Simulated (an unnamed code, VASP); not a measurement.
# Si2Mo in two plane-wave programs, part 2 of 2

Wanted: the spread between two codes on one cell, functional and k mesh. The two relaxations start from unlike cells of this crystal (the structure described is the unnamed code's start), so only their ends are compared.

VASP 6.6.1 and the unnamed code.

So far: The structure; VASP: relaxation of cell and atoms, BLYP.

**3. The unnamed code: relaxation of cell and atoms, BLYP**

Level of this step: the unnamed code beside VASP: Kohn-Sham DFT, plane waves, BLYP (unnamed code).

The unnamed code runs on its default PAW (the set named soft_2) files.

Its own start cell and the same functional (in two slightly different forms), mesh and smearing now go to the unnamed code, which takes its cutoff from its data sets.

File input.yaml:

```yaml
crystal:
  lattice:
    - [4.5854715599, 0.0, 0.0]
    - [-2.29273578, 3.9711348592, 0.0]
    - [0.0, 0.0, 6.5797601]
  atoms:
    - { symbol: Si, position: [0.16387298, 0.83612702, 0.83333333] }
    - { symbol: Si, position: [0.32774596, 0.16387298, 0.16666667] }
    - { symbol: Si, position: [0.83612702, 0.67225404, 0.5] }
    - { symbol: Si, position: [0.83612702, 0.16387298, 0.83333333] }
    - { symbol: Si, position: [0.67225404, 0.83612702, 0.16666667] }
    - { symbol: Si, position: [0.16387298, 0.32774596, 0.5] }
    - { symbol: Mo, position: [0.5, 0.0, 0.5] }
    - { symbol: Mo, position: [0.0, 0.5, 0.16666667] }
    - { symbol: Mo, position: [0.5, 0.5, 0.83333333] }
kpoints:
  mp_grid: { grid: [9, 9, 6] }
hamiltonian:
  xc: blyp
scf:
  occupations: { method: gaussian, width: 0.1 }
output:
  forces: true
  stress: true
  eigenvalues: true
  write_density: true
  write_potential: true
  elf: true
  volumetric_format: npy
relax:
  adjacent_minimum: "off"
  f_tol: 0.005
  max_steps: 60
  cell: { stress_tol: 0.03 }
```

On the command line:

```
> dft run input.yaml --threads 8 --pin off --max-ram 16384MiB --backend cpu --events-out ev --progress --plain --runs-dir out
```

Numbers of over 12 decimals in the logs are rounded to 6 here.

The program printed:

```text
Engine: dft, aarch64-unknown-linux-gnu
Pseudopotentials: kind: paw
Pseudopotential: Si, paw, valence charge 4, recommended cutoff 420 eV (normal), Si.paw
Pseudopotential: Mo, paw, valence charge 14, recommended cutoff 420 eV (normal), Mo.paw
Functional definition: BLYP
  parameter beta = 0.0042
  parameter a = 0.04918
  parameter b = 0.132
  parameter c = 0.2533
  parameter d = 0.349
  exchange = b88_x(beta = beta)
  correlation = lyp_c(a = a, b = b, c = c, d = d)
Crystal: 9 atoms, lattice volume = 119.814 Å³
Basis set: ecut = 420 eV, 2331 PW (Γ), exchange–correlation on 64×64×90 points (8 copies of the dense FFT grid, shifted against one another)
Bands: 42, of which v1, the nominal top of the filled ones, is band 33 counted from 1 (32 counted from 0)
Symmetry: 12 space group operations
Space group: P6222 (ITA 180), of the structure as read, at distance tolerance 4.9e-5 Å
k-points: 48 of 486 (time reversal used)
Non-local potential: Si, projectors of the file, l = 0: 2, l = 1: 2, l = 2: 2
Non-local potential: Mo, projectors of the file, l = 0: 3, l = 1: 2, l = 2: 2, l = 3: 1
PAW form: soft (Blöchl's): semilocal exchange-correlation on the pseudo side does not see the compensation charge
PAW frozen core: Si, regenerated for the run's functional, and the local potential with it (the file was generated under x = pbe(κ = 0.804, μ = 0.219515), c = pbe(β = 0.066725))
PAW frozen core: Mo, regenerated for the run's functional, and the local potential with it (the file was generated under x = pbe(κ = 0.804, μ = 0.219515), c = pbe(β = 0.066725))
PAW one-centre angular grid: Si, 110 points (default); XC on 64 Gauss nodes
PAW one-centre angular grid: Mo, 590 points (default); XC on 64 Gauss nodes
Initial density: superposition of atomic densities (neutral atoms: chi_scale 0, normalization atom), corrected by the library's trained network
Initial wavefunctions: pseudopotential atomic-orbital guess
Functional: x = b88, c = lyp
SCF iter   1: F=—  HF=-18744.641512 eV  |F-HF|=—  |Δ(HF+E_count)|=         —  Δρ=1.27e-2  dr2=2.14e-1  ethr=1.77e-3  ⟨swp⟩=7.2  Hψ=8563  notcnv=0
preconditioner: auto → Resta (q_TF=auto, 2.470 Å⁻¹)  ε∞=10.5  [insulator: Δε(μ)=0.209 eV  Ē_g=7.125 eV  σ=0.100 eV  W_gap=0.86  n_scr=22 (ndim 8)  ℏωp=22.0 eV  f_vac=0.000  D(μ)=0.10/eV (n_scr^D=0)  ε∞_Penn≈10.5]
SCF iter   2: F=—  HF=-18744.609973 eV  |F-HF|=—  |Δ(HF+E_count)|=   3.15e-2  Δρ=6.36e-3  dr2=4.43e-2  ethr=3.24e-4  ⟨swp⟩=1.4  Hψ=2451  notcnv=0  defer=7
SCF iter   3: F=—  HF=-18744.603319 eV  |F-HF|=—  |Δ(HF+E_count)|=   6.65e-3  Δρ=1.56e-3  dr2=2.70e-3  ethr=6.71e-5  ⟨swp⟩=2.4  Hψ=2530  notcnv=0  defer=7
SCF iter   4: F=—  HF=-18744.602998 eV  |F-HF|=—  |Δ(HF+E_count)|=   3.21e-4  Δρ=1.62e-4  dr2=1.69e-5  ethr=4.08e-6  ⟨swp⟩=2.9  Hψ=2902  notcnv=0  defer=7
SCF iter   5: F=—  HF=-18744.603027 eV  |F-HF|=—  |Δ(HF+E_count)|=   2.94e-5  Δρ=2.81e-5  dr2=6.61e-7  ethr=2.56e-8  ⟨swp⟩=2.0  Hψ=2834  notcnv=0  defer=8
SCF iter   6: F=-18744.603028 eV  HF=-18744.603028 eV  |F-HF|=9.44e-9  |Δ(HF+E_count)|=   5.66e-7  Δρ=4.58e-6  dr2=1.83e-8  ethr=1.52e-10  ⟨swp⟩=13.8  Hψ=14066  notcnv=0
SCF 1 converged in 6 iterations: F = -18744.603028 eV  dr2 = 1.83e-8
  greatest PAW one-centre occupation: 0.998 electrons in one spin orbital (limit 2), on the Mo atom at site 8 (counted from 0), in its partial waves of l = 0
relax step   1: F+E_penalty+E_count = -18744.60302803 eV  Δ(F+E_penalty+E_count) = +0.000e0 eV  max|allowed force component| = 7.512e-3 eV/Å  Δτ_max = 0.0000 Å  P = +12.612 GPa  Ω = 119.814 Å³  (6 SCF iters, dr2 threshold 1.00e-7 eV, accepted)
[...]
relax step   7: F+E_penalty+E_count = -18744.89840685 eV  Δ(F+E_penalty+E_count) = +4.137e-6 eV  max|allowed force component| = 1.606e-5 eV/Å  Δτ_max = 0.0000 Å  P = +0.001 GPa  Ω = 127.723 Å³  energy of the carried Pulay correction = -7.617e-6 eV  (6 SCF iters, accepted)
[...]
relax step   8: F+E_penalty+E_count = -18744.89841801 eV  Δ(F+E_penalty+E_count) = -1.116e-5 eV  max|allowed force component| = 1.696e-5 eV/Å  Δτ_max = 0.0000 Å  P = +0.001 GPa  Ω = 127.723 Å³  stress off target by 8.49e-4 GPa  SCF on the basis re-selected at this cell (its energy is not comparable with the rows above)  (8 SCF iters)
basis re-selected at this cell: Δ(F+E_penalty+E_count) = -1.116e-5 eV, ΔP = +0.000 GPa vs the last step (what re-selecting the basis moved, of the pressure what is left beyond the Pulay correction that the steps carried, after the strain that the cell walked since its last selection, with what the two solves' SCF thresholds leave and, on support functions, any second-order correction that the steps lacked; it is no m [...]
SCF converged after 8 iterations
Free energy (F): -18744.898418 eV
Harris-Foulkes:  -18744.898418 eV  (|F-HF|=3.64e-12)
Internal energy: -18744.897794 eV  (E = F + TS)
E sigma→0 (E₀):  -18744.898106 eV
Entropy (-TS):   -0.000624 eV (-0.069 meV/atom)
Fermi energy:    15.967366 eV
--- Per-component energies (eV) ---
  E_band       = -165.003036
  E_kinetic    = 1585.729048
  E_local      = -3578.565958  (includes V_loc(G=0)·N_el)
  E_nonlocal   = 586.376634
  E_hartree    = 1321.893344
  E_xc         = -871.811188
  E_vxc        = -954.831769  (∫ρ·V_xc dr)
  E_paw        = -12758.904799  (= ΣΔE_a)
  E_vpaw       = -447.497835  (= ΣTr[D̂ρ^β])
  E_aug_tail   = 0.000156  (compensation charges beyond the density's cutoff)
  E_ewald      = -5029.967067
  E_core_change = 0.352036  (= ΣΔE_core)
  E_smearing   = -0.000624  (= −TS)
  E_closure    = -0.000000  (closes the sum)
  Σ components = -18744.898418   (vs F -18744.898418, Δ=0.00e0)
--- Forces (eV/Å), atoms counted from 1 ---
  atom   1  Si     0.00001469    -0.00000848    -0.00000000
  atom   2  Si     0.00001469     0.00000848     0.00000000
  atom   3  Si     0.00000000    -0.00001696     0.00000000
  atom   4  Si    -0.00001469     0.00000848     0.00000000
  atom   5  Si    -0.00001469    -0.00000848    -0.00000000
  atom   6  Si    -0.00000000     0.00001696    -0.00000000
  atom   7  Mo     0.00000000     0.00000000     0.00000000
  atom   8  Mo    -0.00000000     0.00000000     0.00000000
  atom   9  Mo    -0.00000000    -0.00000000     0.00000000
  max |Σ_I F_I| component: 1.17e-16 eV/Å
--- Stress (GPa, compression-positive) ---
        0.000849       0.000000      -0.000000
        0.000000       0.000849      -0.000000
       -0.000000      -0.000000       0.000349
  P = ⅓ Tr σ = 0.0007 GPa (0.007 kbar)
--- Band table (eV; the first three rows and the last of 48) ---
  k-point 0: bands = [... 29 lower, 13.1311, 13.2297, 14.0030, 15.2461, 17.6851, 17.8848, 18.0150, 18.0150, ... 5 higher]
  k-point 1: bands = [... 29 lower, 13.2408, 13.4654, 14.0180, 15.4227, 17.6518, 17.9290, 17.9865, 18.0957, ... 5 higher]
  k-point 2: bands = [... 29 lower, 13.8044, 13.9569, 14.3723, 15.6213, 17.6125, 17.6550, 17.8835, 18.2020, ... 5 higher]
  k-point 47: bands = [... 29 lower, 14.1849, 14.5505, 14.5505, 15.3730, 16.4335, 17.0602, 17.0602, 17.7090, ... 5 higher]
--- Relaxed structure (6 steps of the walk, 6 accepted, 2 SCFs on fresh bases) ---
  F+E_penalty+E_count = -18744.89841801 eV   max|allowed force component| = 1.696e-5 eV/Å   (the final SCF, on the basis selected at the relaxed cell)
  cell:  # Å, volume = 127.7233 Å³
    - [4.700612, 2.9592484128575246e-11, 0]
    - [-2.350306, 4.070850, 0]
    - [0, 0, 6.674683]
  atoms:
    - { symbol: Si, position: [0.163989, 0.836011, 0.833333] }
    - { symbol: Si, position: [0.327977, 0.163989, 0.166667] }
    - { symbol: Si, position: [0.836011, 0.672023, 0.500000] }
    - { symbol: Si, position: [0.836011, 0.163989, 0.833333] }
    - { symbol: Si, position: [0.672023, 0.836011, 0.166667] }
    - { symbol: Si, position: [0.163989, 0.327977, 0.500000] }
    - { symbol: Mo, position: [0.500000, 0, 0.500000] }
    - { symbol: Mo, position: [0, 0.500000, 0.166667] }
    - { symbol: Mo, position: [0.5, 0.500000, 0.833333] }
```

It took 30 s on 8 threads of Arm Neoverse V2, shared host; peak memory 0.66 GiB.

The column dr2 measures how far the density is from self-consistency, as an energy; F and HF (Harris–Foulkes) agree once it is small.

**4. Differences**

Known differences besides the potentials themselves: the cutoff is 420 eV in the unnamed code and 500 eV in VASP; the unnamed code makes its cores anew for this functional, VASP keeps those of its PBE data sets; VASP's log shows a relativistic correction to its local exchange, the unnamed code's none; the unnamed code adds a Pulay correction to the stress that steers its cell, VASP none. Total energies have different zeros and are not compared.

Compared:

| quantity | unnamed code | VASP | difference |
| --- | --- | --- | --- |
| volume (Å³) | 127.72 | 128.29 | -0.44 % |
| edge a after relaxation, in the typed setting (Å) | 4.701 | 4.708 | -0.16 % |
| edge c after relaxation, in the typed setting (Å) | 6.675 | 6.684 | -0.13 % |

**5. Results**

```yaml
difference_in_volume_relaxation_of_cell_and_atoms_blyp: -0.44 %
```

The difference in volume is -0.44 % (relaxation of cell and atoms, BLYP), within the 1.2 % picked in this series as the mark of a large difference, as far as the stopping tolerances let one tell. 3 further pairs of this series are not shown here. Such differences can come from data sets, numerical settings and the points named under the comparisons, not from the functional's error against experiment.

[Lines on the potential files, build, host, timing and source positions are cut from VASP's logs without a mark.]

[Logs are printed without paths, hosts, clocks, repeated set-up lines and the standing remarks that a program may print on its own settings, such as how far it seeks lower states.]

[Hosts, paths, dates, database ids (printed as entryN), source tags and the programs' standing remarks are cut or masked in the printed files.]

[VASP runs that did not converge can be left out without a line of their own.]
